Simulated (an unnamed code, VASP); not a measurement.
**Cross-check of Ge (Germanium) between VASP and the unnamed code**

Aim: how closely do two programs agree when they are given the same cell, functional and k mesh? The structure shown is the end of the unnamed-code relaxation below.

Main program and level: unnamed code; plane waves, with VASP 6.6.1 beside it; r2SCAN.

**1. The starting structure**

Symmetry: Imma, No. 74, orthorhombic system. The conventional cell has a = 3.932 Å, b = 4.014 Å, c = 5.712 Å, α = 90.00°, β = 90.00°, γ = 90.00°. Nearest to Ge lie 4 Ge at 2.44 to 2.45 Å.

**2. The unnamed code: relaxation, r2SCAN**

The unnamed code runs on its PAW soft_1 files.

This run makes the geometry at which the two programs are then compared.

input.yaml reads:

```yaml
crystal:
  lattice:
    - [-0.0286979326, 2.8088802622, 2.8465907751]
    - [2.8088802622, -0.0286979326, 2.8465907751]
    - [2.7801823296, 2.7801823296, 0.0]
  atoms:
    - { symbol: Ge, position: [0.4993578918, 0.4993578918, 0.5006135936] }
    - { symbol: Ge, position: [0.7506421082, 0.7506421082, 0.7493864064] }
  conventional_axes: [[0, 0, 1], [1, -1, 0], [1, 1, -1]]
kpoints:
  mp_grid: { grid: [12, 12, 12], shift: [0.5, 0.5, 0.5] }
hamiltonian:
  xc: r2scan
  pseudopotentials: { kind: paw, paw: { folder: soft_1 } }
scf:
  occupations: { method: gaussian, width: 0.02 }
output:
  forces: true
  stress: true
  eigenvalues: true
relax:
  adjacent_minimum: "off"
  f_tol: 0.001
  max_steps: 60
  cell: { stress_tol: 0.01, fix: [a, angles] }
```

Command:

```
$ dft run input.yaml --threads 4 --pin off --max-ram 10240MiB --backend cpu --events-out ev --progress --plain --runs-dir out
```

Numbers of over 12 decimals in the logs are rounded to 6 here.

Log:

```text
Engine: dft, aarch64-unknown-linux-gnu
Pseudopotentials: kind: paw
Pseudopotential: Ge, paw, valence charge 14, recommended cutoff 500 eV (meta_gga), soft_1/Ge.paw
Functional definition: r2SCAN
  parameter k0 = 0.174
  parameter k1 = 0.065
  parameter a1 = 4.9479
  exchange = r2scan_x(k0 = k0, k1 = k1, a1 = a1)
  correlation = r2scan_c
Crystal: 2 atoms, lattice volume = 44.913 Å³
Basis set: ecut = 500 eV, 1151 PW (Γ), exchange–correlation on 120×120×120 points (64 copies of the dense FFT grid, shifted against one another)
Bands: 18, of which v1, the nominal top of the filled ones, is band 14 counted from 1 (13 counted from 0)
Symmetry: 4 space group operations
Space group: C2/m (ITA 12), of the structure as read, at distance tolerance 3.6e-5 Å
k-points: 468 of 1728
Non-local potential: Ge, projectors of the file, l = 0: 2, l = 1: 2, l = 2: 3, l = 3: 1
PAW form: soft (Blöchl's): semilocal exchange-correlation on the pseudo side does not see the compensation charge
PAW frozen core: Ge, regenerated for the run's functional (the file was generated under x = pbe(κ = 0.804, μ = 0.219515), c = pbe(β = 0.066725))
PAW one-centre angular grid: Ge, 590 points (default); XC on 160 Gauss nodes
Initial density: superposition of atomic densities (chi_scale 0.1, normalization cell)
Initial wavefunctions: pseudopotential atomic-orbital guess
Functional: x = r2scan, c = r2scan; τ floored in thin density (d = 2e-4 eV/Å³)
iter 1 solved again at ethr=1.72e-3 eV; its pass at ethr=3.10e-3 eV (dr2=4.82e-1 eV) is discarded
SCF iter   1: F=—  HF=-8605.750643 eV  |F-HF|=—  |Δ(HF+E_count)|=         —  Δρ=3.79e-2  dr2=4.87e-1  dr2_τ=4.83e-3  ethr=1.72e-3  ⟨swp⟩=1.0  Hψ=51551  notcnv=0
preconditioner: auto → none  [insulator: Δε(μ)=0.385 eV  Ē_g=24.385 eV  σ=0.020 eV  W_gap=1.00  n_scr=14 (ndim 8)  ℏωp=29.3 eV  f_vac=0.000  D(μ)=0.00/eV (n_scr^D=0)  ε∞_Penn≈2.4]
SCF iter   2: F=—  HF=-8605.792633 eV  |F-HF|=—  |Δ(HF+E_count)|=   4.20e-2  Δρ=1.93e-2  dr2=1.04e-1  dr2_τ=6.85e-4  ethr=1.72e-3  ⟨swp⟩=2.1  Hψ=10354  notcnv=0
SCF iter   3: F=—  HF=-8605.824307 eV  |F-HF|=—  |Δ(HF+E_count)|=   3.17e-2  Δρ=3.05e-3  dr2=1.69e-3  dr2_τ=3.56e-5  ethr=3.70e-4  ⟨swp⟩=3.2  Hψ=16955  notcnv=0
SCF iter   4: F=—  HF=-8605.822656 eV  |F-HF|=—  |Δ(HF+E_count)|=   1.65e-3  Δρ=6.56e-4  dr2=7.48e-5  dr2_τ=1.05e-6  ethr=6.05e-6  ⟨swp⟩=2.1  Hψ=16898  notcnv=0
SCF iter   5: F=—  HF=-8605.822688 eV  |F-HF|=—  |Δ(HF+E_count)|=   3.14e-5  Δρ=1.33e-4  dr2=3.15e-6  dr2_τ=6.31e-8  ethr=2.67e-7  ⟨swp⟩=2.0  Hψ=14976  notcnv=0
SCF iter   6: F=-8605.822689 eV  HF=-8605.822689 eV  |F-HF|=3.43e-9  |Δ(HF+E_count)|=   1.16e-6  Δρ=7.13e-6  dr2=1.80e-8  dr2_τ=6.81e-10  ethr=3.57e-10  ⟨swp⟩=3.9  Hψ=39083  notcnv=0
SCF 1 converged in 6 iterations: F = -8605.822689 eV  dr2 = 1.80e-8
  greatest PAW one-centre occupation: 0.998 electrons in one spin orbital (limit 2), on the Ge atom at site 1 (counted from 0), in its partial waves of l = 2
relax step   1: F+E_penalty+E_count = -8605.82268889 eV  Δ(F+E_penalty+E_count) = +0.000e0 eV  max|allowed force component| = 8.893e-2 eV/Å  Δτ_max = 0.0000 Å  P = +1.255 GPa  Ω = 44.913 Å³  fix = [a, alpha, beta, gamma]  reactions: a +3.305 GPa; beta +0.004 GPa/rad  (6 SCF iters, dr2 threshold 1.00e-7 eV, accepted)
[...]
relax step   2: F+E_penalty+E_count = -8605.82320840 eV  Δ(F+E_penalty+E_count) = -5.195e-4 eV  max|allowed force component| = 2.493e-4 eV/Å  Δτ_max = 0.0038 Å  P = +0.960 GPa  Ω = 45.079 Å³  energy of the carried Pulay correction = -2.466e-5 eV  fix = [a, alpha, beta, gamma]  reactions: a +2.909 GPa; beta +0.003 GPa/rad  (4 SCF iters, dr2 threshold 2.00e-7 eV, accepted)
[...]
relax step   3: F+E_penalty+E_count = -8605.82321264 eV  Δ(F+E_penalty+E_count) = -4.241e-6 eV  max|allowed force component| = 1.429e-3 eV/Å  Δτ_max = 0.0003 Å  P = +0.965 GPa  Ω = 45.076 Å³  energy of the carried Pulay correction = -2.414e-5 eV  fix = [a, alpha, beta, gamma]  reactions: a +2.902 GPa; beta +0.004 GPa/rad  (3 SCF iters, dr2 threshold 6.78e-9 eV, accepted)
[...]
relax step   4: F+E_penalty+E_count = -8605.82321338 eV  Δ(F+E_penalty+E_count) = -7.344e-7 eV  max|allowed force component| = 3.188e-5 eV/Å  Δτ_max = 0.0001 Å  P = +0.967 GPa  Ω = 45.075 Å³  energy of the carried Pulay correction = -2.396e-5 eV  fix = [a, alpha, beta, gamma]  reactions: a +2.903 GPa; beta +0.004 GPa/rad  (3 SCF iters, dr2 threshold 4.81e-10 eV, accepted)
[...]
relax step   5: F+E_penalty+E_count = -8605.82323795 eV  Δ(F+E_penalty+E_count) = -2.458e-5 eV  max|allowed force component| = 3.831e-5 eV/Å  Δτ_max = 0.0000 Å  P = +0.968 GPa  Ω = 45.075 Å³  fix = [a, alpha, beta, gamma]  reactions: a +2.903 GPa; beta +0.004 GPa/rad  stress off target by 7.11e-4 GPa on what of the cell is left free  SCF on the basis re-selected at this cell (its energy is not comparable with the rows above)  (5 SCF iters)
basis re-selected at this cell: Δ(F+E_penalty+E_count) = -2.458e-5 eV, ΔP = +0.000 GPa vs the last step (what re-selecting the basis moved, of the pressure what is left beyond the Pulay correction that the steps carried, after the strain that the cell walked since its last selection, with what the two solves' SCF thresholds leave and, on support functions, any second-order correction that the steps lacked; it is no m [...]
SCF converged after 5 iterations
Free energy (F): -8605.823238 eV
Harris-Foulkes:  -8605.823238 eV  (|F-HF|=1.82e-12)
Internal energy: -8605.823238 eV  (E = F + TS)
E sigma→0 (E₀):  -8605.823238 eV
Fermi energy:    8.570668 eV
--- Per-component energies (eV) ---
  E_band       = -317.447242
  E_kinetic    = 185.214814
  E_local      = -4495.679969  (includes V_loc(G=0)·N_el)
  E_nonlocal   = 436.780906
  E_hartree    = 2145.942011
  E_xc         = -131.918648
  E_vxc        = -136.897583  (∫ρ·V_xc dr)
  E_paw        = -4052.682427  (= ΣΔE_a)
  E_vpaw       = -605.911492  (= ΣTr[D̂ρ^β])
  E_aug_tail   = -0.000009  (compensation charges beyond the density's cutoff)
  E_vtau       = 7.162072  (kinetic-family band-sum trace: ∫τ·v_τ [+ j·A + Jᵃ·Aᵃ] dr)
  E_ewald      = -2691.308395
  E_core_change = -2.171521  (= ΣΔE_core)
  E_smearing   = -0.000000  (= −TS)
  E_closure    = -0.000000  (closes the sum)
  Σ components = -8605.823238   (vs F -8605.823238, Δ=0.00e0)
--- Forces (eV/Å), atoms counted from 1 ---
  atom   1  Ge     0.00000104     0.00000104    -0.00003831
  atom   2  Ge    -0.00000104    -0.00000104     0.00003831
  max |Σ_I F_I| component: 6.78e-21 eV/Å
--- Stress (GPa, compression-positive) ---
        1.451382       1.451436      -0.002529
        1.451436       1.451382      -0.002529
       -0.002529      -0.002529       0.000711
  P = ⅓ Tr σ = 0.9678 GPa (9.678 kbar)
--- Band table (eV; the first three rows and the last of 468) ---
  k-point 0: bands = [... 10 lower, -4.9024, 7.8397, 8.3113, 8.3552, 9.3141, 11.0684, 11.2672, 11.3397]
  k-point 1: bands = [... 10 lower, -4.7791, 6.6558, 7.8244, 8.2397, 9.7887, 11.1997, 11.4155, 12.2375]
  k-point 2: bands = [... 10 lower, -4.4783, 4.9701, 7.3791, 7.9100, 9.6982, 11.6679, 11.9975, 13.4631]
  k-point 467: bands = [... 10 lower, -2.5967, 0.5637, 6.1109, 6.7273, 9.4947, 12.2797, 12.6318, 16.3545]
--- Relaxed structure (4 steps of the walk, 4 accepted, 1 SCFs on fresh bases) ---
  F+E_penalty+E_count = -8605.82323795 eV   max|allowed force component| = 3.831e-5 eV/Å   (the final SCF, on the basis selected at the relaxed cell)
  cell:  # Å, volume = 45.0746 Å³
    - [-0.029018, 2.809200, 2.856161]
    - [2.809200, -0.029018, 2.856161]
    - [2.7801823296, 2.7801823296, 0.0]
  atoms:
    - { symbol: Ge, position: [0.498719, 0.498719, 0.501255] }
    - { symbol: Ge, position: [0.751281, 0.751281, 0.748745] }
```

The job ended after 48 s (4 threads of Arm Neoverse V1, shared host; peak memory 0.81 GiB).

(Part 1 of 3 ends here.)

[Lines on the potential files, build, host, timing and source positions are cut from VASP's logs without a mark.]

[Logs are printed without paths, hosts, clocks, repeated set-up lines and the standing remarks that a program may print on its own settings, such as how far it seeks lower states.]

[Hosts, paths, dates, database ids (printed as entryN), source tags and the programs' standing remarks are cut or masked in the printed files.]

[VASP runs that did not converge can be left out without a line of their own.]
